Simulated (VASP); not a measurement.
# Na2S: Na into a neighbouring Na vacancy, part 4 of 5

How hard is this move in Na2S: Na into a neighbouring Na vacancy? Both ends are relaxed first, then a band of images between them. The start is a cell from a database of measured crystal structures.

VASP 6.6.1; PBEsol; plane waves and PAW (S, Na).

So far. Step 3 (Relax the start): The run ended after 12 ionic steps, 0.516 eV below its first step, once the forces on the free atoms met EDIFFG = -0.05. Step 4 (Relax the end): The run ended after 11 ionic steps, 0.541 eV below its first step, once the forces on the free atoms met EDIFFG = -0.05.

The database entry behind the starting cell differs from later determinations by our own check (about 0.15 % long), so it need not match the best structure at ambient conditions.

## 5. Nudged elastic band

Images on a straight line between the ends relax across the path, while springs keep them spaced along it.

This cell carries charge -1, set by NELECT and balanced by a uniform background.

The input, INCAR:

```
SYSTEM = Na23S12
PREC = Normal
ENCUT = 280
EDIFF = 1E-05
NELM = 120
ISMEAR = 0
SIGMA = 0.05
LREAL = Auto
ALGO = Fast
GGA = PS
NELECT = 96
NBANDS = 72
LWAVE = .FALSE.
LCHARG = .FALSE.
NCORE = 2
IMAGES = 3
SPRING = -5
IBRION = 1
POTIM = 0.3
NSW = 50
EDIFFG = -0.05
ISYM = 0
ISIF = 0
```

The input, POSCAR:

```
Na23S12
1.0
    0.0000000000      6.4760548766      6.4760548766
    6.4760548766      0.0000000000      6.4760548766
    9.7140823149      9.7140823149      0.0000000000
S Na
12 23
Direct
    0.9993569819      0.9990677343      0.0017446119
    0.0011497474      0.0008157305      0.3310649187
    0.0004743536      0.0001178229      0.6668053389
    0.9990856469      0.4981851419      0.0019622075
    0.9844995154      0.5035745781      0.3386591624
    0.0031815036      0.5001756644      0.6634715314
    0.4982635180      0.9988791802      0.0018351727
    0.5037496237      0.9846231499      0.3383830525
    0.5002352434      0.0038652508      0.6631972535
    0.5075125534      0.5073315068      0.9852520220
    0.5038240349      0.5040742678      0.3379505970
    0.4970107261      0.4977392083      0.6700907508
    0.3766016128      0.3771915059      0.5815491006
    0.3754455013      0.3747580023      0.9170494513
    0.3772884135      0.8714354328      0.2531649926
    0.3759621591      0.8736567874      0.5823367366
    0.3760263568      0.8748735559      0.9150565455
    0.8711914341      0.3772548582      0.2531638070
    0.8732940127      0.3752615608      0.5825365585
    0.8749077110      0.3759682716      0.9150494989
    0.8713428179      0.8714262668      0.2529696438
    0.8794955585      0.8797454919      0.5749945674
    0.8705643447      0.8705591796      0.9250407427
    0.1238585048      0.1236845992      0.0851749626
    0.1432790249      0.1436267949      0.4033750299
    0.1244117892      0.1246680423      0.7503065112
    0.1426120988      0.6054607920      0.0968365928
    0.1440893911      0.6074799833      0.4029697386
    0.1225540968      0.6251012780      0.7513536909
    0.6062126843      0.1427257507      0.0966077833
    0.6077625255      0.1437084487      0.4029787888
    0.6251019053      0.1231743342      0.7511435863
    0.6053348220      0.6055242586      0.0967112083
    0.6226634443      0.6229104821      0.4203910042
    0.6281553566      0.6283367651      0.7442894904
```

The input, KPOINTS:

```
Automatic mesh
0
Gamma
2 2 1
0 0 0
```

The input, 00/POSCAR:

```
Na23S12
1.0
    0.0000000000      6.4760548766      6.4760548766
    6.4760548766      0.0000000000      6.4760548766
    9.7140823149      9.7140823149      0.0000000000
S Na
12 23
Direct
    0.9993569819      0.9990677343      0.0017446119
    0.0011497474      0.0008157305      0.3310649187
    0.0004743536      0.0001178229      0.6668053389
    0.9990856469      0.4981851419      0.0019622075
    0.9844995154      0.5035745781      0.3386591624
    0.0031815036      0.5001756644      0.6634715314
    0.4982635180      0.9988791802      0.0018351727
    0.5037496237      0.9846231499      0.3383830525
    0.5002352434      0.0038652508      0.6631972535
    0.5075125534      0.5073315068      0.9852520220
    0.5038240349      0.5040742678      0.3379505970
    0.4970107261      0.4977392083      0.6700907508
    0.3766016128      0.3771915059      0.5815491006
    0.3754455013      0.3747580023      0.9170494513
    0.3772884135      0.8714354328      0.2531649926
    0.3759621591      0.8736567874      0.5823367366
    0.3760263568      0.8748735559      0.9150565455
    0.8711914341      0.3772548582      0.2531638070
    0.8732940127      0.3752615608      0.5825365585
    0.8749077110      0.3759682716      0.9150494989
    0.8713428179      0.8714262668      0.2529696438
    0.8794955585      0.8797454919      0.5749945674
    0.8705643447      0.8705591796      0.9250407427
    0.1238585048      0.1236845992      0.0851749626
    0.1432790249      0.1436267949      0.4033750299
    0.1244117892      0.1246680423      0.7503065112
    0.1426120988      0.6054607920      0.0968365928
    0.1440893911      0.6074799833      0.4029697386
    0.1225540968      0.6251012780      0.7513536909
    0.6062126843      0.1427257507      0.0966077833
    0.6077625255      0.1437084487      0.4029787888
    0.6251019053      0.1231743342      0.7511435863
    0.6053348220      0.6055242586      0.0967112083
    0.6226634443      0.6229104821      0.4203910042
    0.6281553566      0.6283367651      0.7442894904
```

The input, 01/POSCAR:

```
Na23S12
1.0
    0.0000000000      6.4760548766      6.4760548766
    6.4760548766      0.0000000000      6.4760548766
    9.7140823149      9.7140823149      0.0000000000
S Na
12 23
Direct
    0.9999344127      0.9999395301      0.0005968684
   -0.0004273115     -0.0007282263      0.3307296034
   -0.0017697457     -0.0016684367      0.6704846589
    0.9990268665      0.4976624456      0.0024798289
    0.9872552742      0.5062535901      0.3361951615
    0.0024275342      0.5004937448      0.6639527514
    0.4975661259      0.9991626359      0.0023380830
    0.5066044776      0.9873135689      0.3359126010
    0.5001860379      0.0033795677      0.6636899993
    0.5052933586      0.5053971634      0.9890712259
    0.5023615818      0.5025397115      0.3375288823
    0.4975821872      0.4986296466      0.6688065846
    0.3762311434      0.3769873534      0.5816573124
    0.3751349857      0.3750795634      0.9169682947
    0.3717186927      0.8764375842      0.2560816158
    0.3708872994      0.8788855480      0.5791978026
    0.3761101005      0.8749081795      0.9152452149
    0.8764576979      0.3715141223      0.2559883120
    0.8780950598      0.3707138757      0.5795858993
    0.8743570944      0.3763171561      0.9154064792
    0.8727080127      0.8724478461      0.2513862864
    0.8829824308      0.8834115177      0.5738460626
    0.8705857540      0.8707965992      0.9244706149
    0.1234105151      0.1233513756      0.0854230640
    0.1963425613      0.1966018382      0.3685430605
    0.1242137428      0.1247819204      0.7502616333
    0.1378983498      0.6106535471      0.0937839436
    0.1385751651      0.6124968262      0.4057326363
    0.1225603227      0.6250654560      0.7516298269
    0.6111484352      0.1380190342      0.0935955526
    0.6128436391      0.1383094689      0.4057300872
    0.6247591644      0.1235437673      0.7513287414
    0.6087096728      0.6092317015      0.0957321702
    0.6239566135      0.6241009067      0.4187838632
    0.6281273060      0.6286673743      0.7436981245
```

The input, 02/POSCAR:

```
Na23S12
1.0
    0.0000000000      6.4760548766      6.4760548766
    6.4760548766      0.0000000000      6.4760548766
    9.7140823149      9.7140823149      0.0000000000
S Na
12 23
Direct
    1.0005118434      1.0008113260     -0.0005508750
   -0.0020043703     -0.0022721830      0.3303942880
   -0.0040138450     -0.0034546963      0.6741639788
    0.9989680862      0.4971397494      0.0029974503
    0.9900110330      0.5089326022      0.3337311605
    0.0016735648      0.5008118253      0.6644339714
    0.4968687338      0.9994460916      0.0028409932
    0.5094593314      0.9900039880      0.3334421495
    0.5001368323      0.0028938847      0.6641827451
    0.5030741639      0.5034628200      0.9928904298
    0.5008991286      0.5010051552      0.3371071676
    0.4981536482      0.4995200848      0.6675224185
    0.3758606740      0.3767832010      0.5817655241
    0.3748244700      0.3754011244      0.9168871381
    0.3661489718      0.8814397355      0.2589982391
    0.3658124398      0.8841143087      0.5760588686
    0.3761938442      0.8749428030      0.9154338842
    0.8817239618      0.3657733864      0.2588128170
    0.8828961069      0.3661661906      0.5766352401
    0.8738064778      0.3766660406      0.9157634596
    0.8740732076      0.8734694254      0.2498029290
    0.8864693032      0.8870775435      0.5726975578
    0.8706071634      0.8710340188      0.9239004871
    0.1229625254      0.1230181520      0.0856711653
    0.2494060978      0.2495768814      0.3337110911
    0.1240156963      0.1248957986      0.7502167554
    0.1331846008      0.6158463022      0.0907312943
    0.1330609390      0.6175136692      0.4084955340
    0.1225665486      0.6250296340      0.7519059629
    0.6160841862      0.1333123176      0.0905833219
    0.6179247526      0.1329104890      0.4084813857
    0.6244164235      0.1239132004      0.7515138964
    0.6120845235      0.6129391444      0.0947531321
    0.6252497828      0.6252913313      0.4171767222
    0.6280992553      0.6289979836      0.7431067586
```

The input, 03/POSCAR:

```
Na23S12
1.0
    0.0000000000      6.4760548766      6.4760548766
    6.4760548766      0.0000000000      6.4760548766
    9.7140823149      9.7140823149      0.0000000000
S Na
12 23
Direct
    1.0010892742      1.0016831218     -0.0016986185
   -0.0035814292     -0.0038161398      0.3300589726
   -0.0062579443     -0.0052409560      0.6778432988
    0.9989093058      0.4966170531      0.0035150716
    0.9927667918      0.5116116142      0.3312671596
    0.0009195954      0.5011299058      0.6649151913
    0.4961713417      0.9997295474      0.0033439035
    0.5123141853      0.9926944070      0.3309716980
    0.5000876268      0.0024082016      0.6646754909
    0.5008549692      0.5015284765      0.9967096338
    0.4994366755      0.4994705988      0.3366854529
    0.4987251093      0.5004105231      0.6662382524
    0.3754902047      0.3765790486      0.5818737358
    0.3745139544      0.3757226854      0.9168059815
    0.3605792510      0.8864418868      0.2619148624
    0.3607375801      0.8893430694      0.5729199347
    0.3762775880      0.8749774266      0.9156225536
    0.8869902256      0.3600326506      0.2616373220
    0.8876971540      0.3616185055      0.5736845809
    0.8732558612      0.3770149251      0.9161204399
    0.8754384024      0.8744910046      0.2482195715
    0.8899561755      0.8907435693      0.5715490529
    0.8706285728      0.8712714384      0.9233303593
    0.1225145356      0.1226849284      0.0859192666
    0.3024696342      0.3025519247      0.2988791217
    0.1238176498      0.1250096767      0.7501718774
    0.1284708517      0.6210390574      0.0876786451
    0.1275467130      0.6225305121      0.4112584316
    0.1225727746      0.6249938121      0.7521820989
    0.6210199372      0.1286056011      0.0875710913
    0.6230058662      0.1275115092      0.4112326842
    0.6240736826      0.1242826335      0.7516990515
    0.6154593742      0.6166465873      0.0937740940
    0.6265429520      0.6264817559      0.4155695811
    0.6280712046      0.6293285928      0.7425153927
```

The input, 04/POSCAR:

```
Na23S12
1.0
    0.0000000000      6.4760548766      6.4760548766
    6.4760548766      0.0000000000      6.4760548766
    9.7140823149      9.7140823149      0.0000000000
S Na
12 23
Direct
    1.0016667050      1.0025549176     -0.0028463620
   -0.0051584881     -0.0053600966      0.3297236573
   -0.0085020436     -0.0070272156      0.6815226188
    0.9988505254      0.4960943568      0.0040326930
    0.9955225506      0.5142906262      0.3288031587
    0.0001656260      0.5014479862      0.6653964113
    0.4954739496      1.0000130031      0.0038468138
    0.5151690392      0.9953848260      0.3285012465
    0.5000384213      0.0019225185      0.6651682367
    0.4986357744      0.4995941331      1.0005288377
    0.4979742224      0.4979360425      0.3362637382
    0.4992965704      0.5013009614      0.6649540862
    0.3751197353      0.3763748961      0.5819819476
    0.3742034388      0.3760442465      0.9167248249
    0.3550095302      0.8914440382      0.2648314856
    0.3556627204      0.8945718300      0.5697810007
    0.3763613317      0.8750120502      0.9158112230
    0.8922564894      0.3542919147      0.2644618270
    0.8924982011      0.3570708204      0.5707339217
    0.8727052446      0.3773638096      0.9164774202
    0.8768035972      0.8755125839      0.2466362141
    0.8934430478      0.8944095951      0.5704005481
    0.8706499821      0.8715088580      0.9227602315
    0.1220665459      0.1223517048      0.0861673680
    0.3555331706      0.3555269680      0.2640471523
    0.1236196034      0.1251235548      0.7501269995
    0.1237571027      0.6262318125      0.0846259959
    0.1220324870      0.6275473550      0.4140213293
    0.1225790005      0.6249579901      0.7524582349
    0.6259556881      0.1238988846      0.0845588606
    0.6280869798      0.1221125294      0.4139839826
    0.6237309417      0.1246520666      0.7518842066
    0.6188342250      0.6203540302      0.0927950559
    0.6278361212      0.6276721805      0.4139624401
    0.6280431540      0.6296592020      0.7419240268
```

Potentials, in the order of the species: S and Na (PBE family, release 64).

The run is started by

```sh
$ mpirun -np 6 vasp_std
```

What it wrote:

```text
[banner, memory and clock lines left out]
running    6 mpi-ranks, on    1 nodes
 each image running on    2 cores
 distrk:  each k-point on    2 cores,    1 groups
 distr:  one band on    2 cores,    1 groups

 POSCAR found type information on POSCAR S Na
 01/POSCAR found :  2 types and      35 ions
 [... a notice as in an earlier step ...]

 LDA part: xc-table for (Slater+PW92), standard interpolation
 POSCAR found type information on POSCAR S Na
 00/POSCAR found :  2 types and      35 ions
 POSCAR found type information on POSCAR S Na
 04/POSCAR found :  2 types and      35 ions
 [... a notice as in an earlier step ...]

 POSCAR, INCAR and KPOINTS ok, starting setup
 FFT: planning ... GRIDC
 FFT: planning ... GRID_SOFT
 FFT: planning ... GRID
 WAVECAR not read
 entering main loop
       N       E                     dE             d eps       ncg     rms          rms(c)
DAV:   1     0.373312326148E+03    0.37331E+03   -0.21923E+04   576   0.612E+02
DAV:   2    -0.608880081152E+02   -0.43420E+03   -0.41350E+03   760   0.153E+02
DAV:   3    -0.127177336621E+03   -0.66289E+02   -0.65663E+02   744   0.617E+01
DAV:   4    -0.130100991302E+03   -0.29237E+01   -0.29164E+01   688   0.164E+01
DAV:   5    -0.130224858782E+03   -0.12387E+00   -0.12378E+00   728   0.317E+00BRMIX: very serious problems
 the old and the new charge density differ
 old charge density:    95.00000 new   96.00000
    0.127E+01
BRMIX: very serious problems
 the old and the new charge density differ
 old charge density:    95.00000 new   95.99999
BRMIX: very serious problems
 the old and the new charge density differ
 old charge density:    95.00000 new   96.00000
RMM:   6    -0.120583750015E+03    0.96411E+01   -0.17818E+01   576   0.806E+00    0.825E+00
RMM:   7    -0.120055118110E+03    0.52863E+00   -0.98237E+00   576   0.597E+00    0.664E+00
RMM:   8    -0.120279673788E+03   -0.22456E+00   -0.13440E+00   576   0.314E+00    0.401E+00
RMM:   9    -0.120051195718E+03    0.22848E+00   -0.39141E-01   595   0.130E+00    0.107E+00
RMM:  10    -0.120150689778E+03   -0.99494E-01   -0.58821E-01   588   0.157E+00    0.354E+00
RMM:  11    -0.120067314207E+03    0.83376E-01   -0.12637E-01   576   0.873E-01    0.878E-01
RMM:  12    -0.120068213605E+03   -0.89940E-03   -0.60698E-02   578   0.560E-01    0.156E-01
RMM:  13    -0.120068935702E+03   -0.72210E-03   -0.70456E-03   591   0.251E-01    0.971E-02
RMM:  14    -0.120069090096E+03   -0.15439E-03   -0.17458E-03   602   0.121E-01    0.113E-01
RMM:  15    -0.120069021162E+03    0.68934E-04   -0.18944E-04   589   0.475E-02    0.503E-02
RMM:  16    -0.120069007300E+03    0.13862E-04   -0.16050E-04   576   0.333E-02    0.805E-03
RMM:  17    -0.120069008754E+03   -0.14541E-05   -0.19138E-05   393   0.160E-02
   1 F= -.12006901E+03 E0= -.12006901E+03  d E =-.120069E+03
 BRION: g(F)=  0.145E+00 g(S)=  0.000E+00
 bond charge predicted
       N       E                     dE             d eps       ncg     rms          rms(c)
DAV:   1    -0.120092917392E+03   -0.23910E-01   -0.90142E-01   696   0.211E+00    0.504E-01
RMM:   2    -0.120095786340E+03   -0.28689E-02   -0.36044E-02   576   0.609E-01    0.978E-02
RMM:   3    -0.120096632865E+03   -0.84652E-03   -0.11372E-02   633   0.312E-01    0.223E-01
RMM:   4    -0.120096683230E+03   -0.50365E-04   -0.12442E-03   643   0.105E-01    0.193E-01
RMM:   5    -0.120096573151E+03    0.11008E-03   -0.17487E-04   551   0.379E-02    0.875E-02
RMM:   6    -0.120096623593E+03   -0.50442E-04   -0.15158E-03   604   0.685E-02    0.147E-01
RMM:   7    -0.120096512174E+03    0.11142E-03   -0.24579E-04   555   0.365E-02    0.200E-02
RMM:   8    -0.120096690106E+03   -0.17793E-03   -0.11711E-03   648   0.616E-02    0.150E-01
RMM:   9    -0.120096510187E+03    0.17992E-03   -0.45987E-04   589   0.393E-02    0.179E-02
RMM:  10    -0.120096514019E+03   -0.38326E-05   -0.42727E-05   452   0.170E-02
   2 F= -.12009651E+03 E0= -.12009651E+03  d E =-.275053E-01
[... from here on, the cycles between the ionic steps are left out ...]
   3 F= -.12014101E+03 E0= -.12014101E+03  d E =-.444956E-01
   4 F= -.12014403E+03 E0= -.12014403E+03  d E =-.301812E-02
   5 F= -.12015393E+03 E0= -.12015393E+03  d E =-.990281E-02
   6 F= -.12015782E+03 E0= -.12015782E+03  d E =-.388863E-02
   7 F= -.12016079E+03 E0= -.12016079E+03  d E =-.297056E-02
   8 F= -.12016269E+03 E0= -.12016269E+03  d E =-.190083E-02
   9 F= -.12016827E+03 E0= -.12016827E+03  d E =-.557781E-02
 BRION: g(F)=  0.147E-02 g(S)=  0.000E+00
 BRIONS problems: POTIM should be increased
 retain N=  1 mean eig=14.63
 eig:  14.634
 bond charge predicted
       N       E                     dE             d eps       ncg     rms          rms(c)
DAV:   1    -0.120169159870E+03   -0.89246E-03   -0.22982E-01   576   0.119E+00    0.316E-01
RMM:   2    -0.120170348016E+03   -0.11881E-02   -0.14230E-02   578   0.407E-01    0.485E-02
RMM:   3    -0.120170880657E+03   -0.53264E-03   -0.54526E-03   709   0.221E-01    0.143E-01
RMM:   4    -0.120170921071E+03   -0.40414E-04   -0.39906E-04   587   0.539E-02    0.141E-01
RMM:   5    -0.120170932264E+03   -0.11193E-04   -0.78501E-05   487   0.254E-02    0.143E-01
RMM:   6    -0.120170926286E+03    0.59785E-05   -0.12888E-05   406   0.115E-02
  10 F= -.12017093E+03 E0= -.12017093E+03  d E =-.265792E-02
 BRION: g(F)=  0.112E-02 g(S)=  0.000E+00
 BRIONS problems: POTIM should be increased
 retain N=  1 mean eig=21.52
 eig:  21.518
 reached required accuracy - stopping structural energy minimisation
```

Elapsed: 3.4 min, on 6 MPI ranks of Intel Xeon 6975P-C (Granite Rapids), shared host; peak memory 1.3 GiB; 18 min of CPU time.

[end of part 4 of 5]

[Lines on the potential files, build, host, timing and source positions are cut from VASP's logs without a mark.]

[Logs are printed without paths, hosts, clocks, repeated set-up lines and the standing remarks that a program may print on its own settings, such as how far it seeks lower states.]

[Hosts, paths, dates, database ids (printed as entryN), source tags and the programs' standing remarks are cut or masked in the printed files.]

[Runs that stopped without an error message from VASP are left out.]
